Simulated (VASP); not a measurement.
# CdAu (P-6m2) in VASP: notebook

CdAu is run at these levels: PBEsol; tasks: single point, relaxation of volume and atoms at fixed shape.

Program: VASP 6.6.1. These are calculated values, not measurements. Logs are shortened: lines on timing, memory, paths and dates and some standing lists are left out, and cuts for length are marked.

**1. The cell of the first run**

It takes space group P-6m2 (No. 187, hexagonal). Conventional cell: a = 3.053 Å, b = 3.053 Å, c = 4.545 Å, α = 90.00°, β = 90.00°, γ = 120.00°. Within 3.8 Å of Cd (site symmetry -6m2) lie 6 Au at 2.88 Å and 6 Cd at 3.05 Å. Within 3.8 Å of Au (site symmetry -6m2) lie 6 Cd at 2.88 Å and 6 Au at 3.05 Å.

**2. Single point, PBEsol**

The input, INCAR:

```
PREC = Accurate ; ENCUT = 520
EDIFF = 1E-7 ; ISMEAR = 1
SIGMA = 0.05 ; LREAL = False
LASPH = True ; NELM = 60
ALGO = Normal ; ISIF = 2
LWAVE = False ; LCHARG = False
GGA = PS ; NBANDS = 18
```

The input, KPOINTS:

```
regular mesh
0
Gamma
  16 16 10
```

The input, POSCAR:

```
CdAu
1.0
    3.0526733995      0.0000000000      0.0000000000
   -1.5263366998      2.6436927134      0.0000000000
    0.0000000000      0.0000000000      4.5452109914
Cd Au
1 1
Direct
    0.0000000000      0.0000000000      0.0000000000
    0.3333333333      0.6666666667      0.5000000000
```

Potentials or basis: VASP PAW PBE potentials, release 64 (Cd, Au).

On the command line:

```sh
$ cat potpaw_PBE.64/Cd/POTCAR potpaw_PBE.64/Au/POTCAR > POTCAR
$ mpirun -np 1 vasp_std > vasp.out
```

OUTCAR:

```text
PREC = Accurate
   ENCUT = 520
   EDIFF = 1E-7
   ISMEAR = 1
   LREAL = False
   LASPH = True
   NELM = 60
   ISIF = 2
   GGA = PS

 ion  position               nearest neighbor table
   1  0.000  0.000  0.000-   2 2.88   2 2.88   2 2.88   2 2.88   2 2.88   2 2.88
   2  0.333  0.667  0.500-   1 2.88   1 2.88   1 2.88   1 2.88   1 2.88   1 2.88

  LATTYP: Found a hexagonal cell.
 ALAT       =     3.0526733995
 C/A-ratio  =     1.4889280301

  Lattice vectors:

 A1 = (   3.0526733995,   0.0000000000,   0.0000000000)
 A2 = (  -1.5263366998,   2.6436927134,   0.0000000000)
 A3 = (   0.0000000000,   0.0000000000,   4.5452109914)

Analysis of symmetry for initial positions (statically):
=====================================================================
 Subroutine PRICEL returns:
 Original cell was already a primitive cell.

 Routine SETGRP: Setting up the symmetry group for a
 hexagonal supercell.

 Subroutine GETGRP returns: Found 12 space group operations
 (whereof 12 operations were pure point group operations)
 out of a pool of 24 trial point group operations.

The static configuration has the point symmetry D_3h.

Analysis of symmetry for dynamics (positions and initial velocities):
=====================================================================
 Subroutine PRICEL returns:
 Original cell was already a primitive cell.

 Routine SETGRP: Setting up the symmetry group for a
 hexagonal supercell.

 Subroutine GETGRP returns: Found 12 space group operations
 (whereof 12 operations were pure point group operations)
 out of a pool of 24 trial point group operations.

The dynamic configuration has the point symmetry D_3h.

 Subroutine INISYM returns: Found 12 space group operations
 (whereof 12 operations are pure point group operations),
 and found     1 'primitive' translations

----------------------------------------------------------------------------------------

                                     Primitive cell

  volume of cell :      36.6814

  direct lattice vectors                    reciprocal lattice vectors
     3.052673400  0.000000000  0.000000000     0.327581719  0.189129394  0.000000000
    -1.526336700  2.643692713  0.000000000     0.000000000  0.378258787  0.000000000
     0.000000000  0.000000000  4.545210991     0.000000000  0.000000000  0.220011789

  length of vectors
     3.052673400  3.052673400  4.545210991     0.378258787  0.378258787  0.220011789

  position of ions in fractional coordinates (direct lattice)
     0.000000000  0.000000000  0.000000000
     0.333333333  0.666666667  0.500000000

  ion indices of the primitive-cell ions
   primitive index   ion index
                 1           1
                 2           2

----------------------------------------------------------------------------------------

 KPOINTS: regular mesh

Automatic generation of k-mesh.
 Grid dimensions read from file:
 generate k-points for:   16   16   10

 Generating k-lattice:

  Cartesian coordinates                     Fractional coordinates (reciprocal lattice)
     0.020473857  0.011820587  0.000000000     0.062500000  0.000000000  0.000000000
     0.000000000  0.023641174  0.000000000     0.000000000  0.062500000  0.000000000
     0.000000000  0.000000000  0.022001179     0.000000000  0.000000000  0.100000000

  Length of vectors
     0.023641174  0.023641174  0.022001179

  Shift w.r.t. Gamma in fractional coordinates (k-lattice)
     0.000000000  0.000000000  0.000000000

 Subroutine IBZKPT returns following result:
 ===========================================

 Found    180 irreducible k-points:

 Following reciprocal coordinates:
            Coordinates               Weight
  0.000000  0.000000  0.000000      1.000000
  0.062500  0.000000  0.000000      6.000000
  0.125000  0.000000  0.000000      6.000000
  0.187500  0.000000  0.000000      6.000000
  0.250000  0.000000  0.000000      6.000000
  0.312500  0.000000  0.000000      6.000000
[... 16 lines left out ...]
  0.187500  0.187500  0.000000      6.000000
  0.250000  0.187500  0.000000     12.000000
 [... further k-points ...]
   k-points           NKPTS =    180   k-points in BZ     NKDIM =    180   number of bands    NBANDS=     18
   number of dos      NEDOS =    301   number of ions     NIONS =      2
   total plane-waves  NPLWV =  20736
   dimension x,y,z NGX =    24 NGY =   24 NGZ =   36
   dimension x,y,z NGXF=    48 NGYF=   48 NGZF=   72
   ions per type =               1   1
   NGX,Y,Z   is equivalent  to a cutoff of  13.07, 13.07, 13.17 a.u.
   NGXF,Y,Z  is equivalent  to a cutoff of  26.14, 26.14, 26.33 a.u.
 SYSTEM =  unknown system
   PREC   = accura    normal or accurate (medium, high low for compatibility)
   ISTART =      0    job   : 0-new  1-cont  2-samecut
   ICHARG =      2    charge: 1-file 2-atom 10-const
   ISPIN  =      1    spin polarized calculation?
   LNONCOLLINEAR =      F non collinear calculations
   LSORBIT =      F    spin-orbit coupling
   LASPH  =      T    aspherical Exc in radial PAW
   ENCUT  =  520.0 eV  38.22 Ry    6.18 a.u.   5.68  5.68  8.45*2*pi/ulx,y,z
   NELM   =     60;   NELMIN=  2; NELMDL= -5     # of ELM steps
   EDIFF  = 0.1E-06   stopping-criterion for ELM
   LREAL  =      F    real-space projection
   EDIFFG = 0.1E-05   stopping-criterion for IOM
   NSW    =      0    number of steps for IOM
   IBRION =     -1    ionic relax: 0-MD 1-quasi-New 2-CG
   NFREE  =      0    steps in history (QN), initial steepest desc. (CG)
   ISIF   =      2    stress and relaxation
   ISYM   =      2    0-nonsym 1-usesym 2-fastsym
   POTIM  = 0.5000    time-step for ionic-motion
   TEBEG  =    0.0;   TEEND  =   0.0 temperature during run
   PSTRESS=    0.0 pullay stress
   NELECT =      23.0000    total number of electrons
   NUPDOWN=      -1.0000    fix difference up-down
   EMIN   =  10.00;   EMAX   =-10.00  energy-range for DOS
   EFERMI =   0.00;   METHOD = LEGACY
   ISMEAR =     1;   SIGMA  =   0.05  broadening in eV -4-tet -1-fermi 0-gaus
   EFERMI_NEDOS =   21; number of points for ismear=-14 and -15
   IALGO  =     38    algorithm
   IMIX   =      4    mixing-type and parameters
     AMIX     =   0.40;   BMIX     =  1.00
     AMIX_MAG =   1.60;   BMIX_MAG =  1.00
  volume/ion in A,a.u.               =      18.34       123.77
  Fermi-wavevector in a.u.,A,eV,Ry     =   1.401207  2.647897 26.713424  1.963381
  Thomas-Fermi vector in A             =   2.524091
   LORBIT       =      0    0 simple, 1 ext, 2 COOP (PROOUT), +10 PAW based schemes
   GGA     = PS    functional components
   LHFCALC =     F    Hartree Fock is set to
   AEXX    =    0.0000 exact exchange contribution
   IVDW    =     0    specifies the selected vdW correction
   LEPSILON=     F    determine dielectric tensor
   LRPA    =     F    only Hartree local field effects (RPA)
 non-spin polarized calculation
 Methfessel and Paxton  Order N= 1 SIGMA  =   0.05
  energy-cutoff  :      520.00
  volume of cell :       36.68
 maximum number of plane-waves:      1004
 NGX is ok and might be reduce to    24
   NGX = 11   NGY = 11   NGZ = 17

 number of electron      23.0000000 magnetization

 Free energy of the ion-electron system (eV)
  ---------------------------------------------------
  ext. energy  EPLUGINS =         0.00000000
  ---------------------------------------------------
  free energy    TOTEN  =        -5.34770764 eV

  energy without entropy =       -5.34753367  energy(sigma->0) =       -5.34764965

 E-fermi :   6.0133     XC(G=0): -12.2765

 val. band max:        5.9937374093   @ k =   0.3750   0.2500   0.1000
 cond. band min:       6.0137654318   @ k =   0.2500   0.2500   0.4000
 fundamental gap:      0.0200280226
 Fermi energy:         6.0132530859

 k-point     1 :       0.0000    0.0000    0.0000
  band No.  band energies     occupation
      1      -3.6343      2.00000
      2      -3.4858      2.00000
      3      -2.9613      2.00000
      4      -2.9613      2.00000
      5      -2.4656      2.00000
      6      -2.4656      2.00000
[... 10 lines left out ...]
     17      21.9869      0.00000
     18      22.8526      0.00000

 k-point     2 :       0.0625    0.0000    0.0000
  band No.  band energies     occupation
      1      -3.5408      2.00000
      2      -3.4531      2.00000
      3      -2.9755      2.00000
      4      -2.9293      2.00000
      5      -2.4978      2.00000
      6      -2.4755      2.00000
[... 10 lines left out ...]
     17      22.2314      0.00000
     18      23.3895      0.00000

 k-point     3 :       0.1250    0.0000    0.0000
  band No.  band energies     occupation
      1      -3.3862      2.00000
      2      -3.2896      2.00000
      3      -2.9633      2.00000
      4      -2.8369      2.00000
      5      -2.5888      2.00000
      6      -2.5037      2.00000
[... 10 lines left out ...]
     17      22.6716      0.00000
     18      22.7196      0.00000

 k-point     4 :       0.1875    0.0000    0.0000
  band No.  band energies     occupation
      1      -3.3251      2.00000
      2      -3.1718      2.00000
      3      -2.7230      2.00000
      4      -2.6954      2.00000
      5      -2.6124      2.00000
      6      -2.5454      2.00000
[... 375 lines left out ...]
      4      -2.7546      2.00000
      5      -2.2428      2.00000
      6       0.3955      2.00000
[... 10 lines left out ...]
     17      15.6009      0.00000
     18      19.1799      0.00000

 k-point    23 :       0.1875    0.1875    0.0000
  band No.  band energies     occupation
      1      -3.2403      2.00000
      2      -3.0339      2.00000
      3      -3.0199      2.00000
      4      -2.7062      2.00000
      5      -2.5895      2.00000
      6      -0.8297      2.00000
[... 10 lines left out ...]
     17      18.9384      0.00000
     18      19.9026      0.00000

 k-point    24 :       0.2500    0.1875    0.0000
  band No.  band energies     occupation
      1      -3.2834      2.00000
      2      -3.1153      2.00000
      3      -2.9300      2.00000
      4      -2.7687      2.00000
      5      -2.5135      2.00000
      6      -0.0352      2.00000
[... 10 lines left out ...]
     17      17.9204      0.00000
     18      19.0390      0.00000

 [... further k-points ...]

------------------------ aborting loop because EDIFF is reached ----------------------------------------

  FORCE on cell =-STRESS in cart. coord.  units (eV):
  Direction    XX          YY          ZZ          XY          YZ          ZX
  --------------------------------------------------------------------------------------
  -------------------------------------------------------------------------------------
  Total        0.0681301      0.0681301      0.1710072     -0.0000000     -0.0000000      0.0000000
  in kB        2.9758027      2.9758027      7.4692938     -0.0000000     -0.0000000      0.0000000
  external PRESSURE =       4.4736331 kB  Pullay stress =       0.0000000 kB

 VOLUME and BASIS-vectors are now :
 -----------------------------------------------------------------------------
  energy-cutoff  :      520.00
  volume of cell :       36.68
      direct lattice vectors                 reciprocal lattice vectors
     3.052673400  0.000000000  0.000000000     0.327581719  0.189129394  0.000000000
    -1.526336700  2.643692713  0.000000000     0.000000000  0.378258787  0.000000000
     0.000000000  0.000000000  4.545210991     0.000000000  0.000000000  0.220011789

 POSITION                                       TOTAL-FORCE (eV/Angst)
 -----------------------------------------------------------------------------------
      0.00000      0.00000      0.00000         0.000000      0.000000      0.000000
     -0.00000      1.76246      2.27261        -0.000000      0.000000      0.000000
 -----------------------------------------------------------------------------------
    total drift:                                0.000000     -0.000000     -0.000000

  FREE ENERGIE OF THE ION-ELECTRON SYSTEM (eV)
  ---------------------------------------------------
  free  energy   TOTEN  =        -5.3477076371 eV

  energy  without entropy=       -5.3475336656  energy(sigma->0) =       -5.34764965
```

Run time: 41 s. Hardware: 1 thread of AMD EPYC 9R45 (Zen 5), shared host; peak memory 0.22 GiB.

Results:

```yaml
Free_energy: -5.3477 eV
Pressure: 0.4 GPa
Band_gap_on_the_k_mesh: zero (an odd number of electrons rules out a gap without spin polarisation)
```

Caveat: the PAW data sets were made with another functional, which shifts forces and pressure a little; spin-orbit coupling is left out, which moves the levels of the heavy elements.

**3. Relaxation of volume and atoms at fixed shape, PBEsol**

This run uses another cell than the first one, of 19.03 Å³/atom.

The input, INCAR:

```
PREC = Accurate
ENCUT = 600
EDIFF = 1E-6
ISMEAR = 1
SIGMA = 0.05
LREAL = False
LASPH = True
NELM = 100
ALGO = Normal
ISIF = 8
LWAVE = False
LCHARG = False
GGA = PS
IBRION = 2
NSW = 80
EDIFFG = -0.01
```

KPOINTS is that of step 2.

The input, POSCAR:

```
CdAu
1.0
    3.0903320800      0.0000000000      0.0000000000
   -1.5451660400      2.6763060800      0.0000000000
    0.0000000000      0.0000000000      4.6012820500
Cd Au
1 1
Direct
    0.0000000000      0.0000000000      0.0000000000
    0.3333333300      0.6666666700      0.5000000000
```

Potentials or basis: VASP PAW PBE potentials, release 64 (Cd, Au).

On the command line:

```sh
$ cat potpaw_PBE.64/Cd/POTCAR potpaw_PBE.64/Au/POTCAR > POTCAR
$ mpirun -np 1 vasp_std > vasp.out
```

Wall time 2.1 min (1 thread of AMD EPYC 9R45 (Zen 5), shared host); peak memory 0.27 GiB.

Results (log left out):

```
Free energy                           : -5.3484 eV
Relaxed volume                        : 18.41 Å³/atom
Relaxed cell                          : a = 3.057 Å, b = 3.057 Å, c = 4.551 Å, α = 90.00°, β = 90.00°, γ = 120.00°
Space group after relaxing (to 0.1 Å) : P-6m2 (No. 187)
Energy gained by relaxing             : 7.0 meV/atom
Ionic steps                           : 3
Pressure after relaxing               : 0.0 GPa
Band gap on the k mesh                : zero (an odd number of electrons rules out a gap without spin polarisation)
```

Stress tensor (GPa, compression positive):
```
-0.15  0.00  0.00
 0.00 -0.15  0.00
 0.00  0.00  0.18
```

The path:
```csv
step,energy change (eV),largest force (eV/Å),pressure (GPa),volume (Å³)
1,0.0000,0.0000,-3.48,38.06
2,-0.0038,0.0000,3.40,35.83
3,-0.0140,0.0000,-0.04,36.82
```

Final structure:
```
CELL_PARAMETERS angstrom
3.05652 0.00000 0.00000
-1.52826 2.64703 0.00000
0.00000 0.00000 4.55094
ATOMIC_POSITIONS crystal
Cd 0.00000 0.00000 0.00000
Au 0.33333 0.66667 0.50000
```

Levels at points of the mesh, in eV from the Fermi level:
```csv
k point,band 10,band 11,band 12,band 13,band 14,band 15
"(0.00, 0.00, 0.00)",-3.35,-3.35,-1.16,2.22,13.42,14.12
"(0.50, 0.00, 0.00)",-2.44,-2.23,-0.32,5.28,5.57,6.74
"(0.00, 0.00, 0.50)",-4.22,-3.38,-3.38,10.40,11.53,13.57
"(0.50, 0.00, 0.50)",-2.43,-1.46,-0.45,1.70,2.14,10.58
```

Caveat: the PAW data sets were made with another functional, which shifts forces and pressure a little; spin-orbit coupling is left out, which moves the levels of the heavy elements.
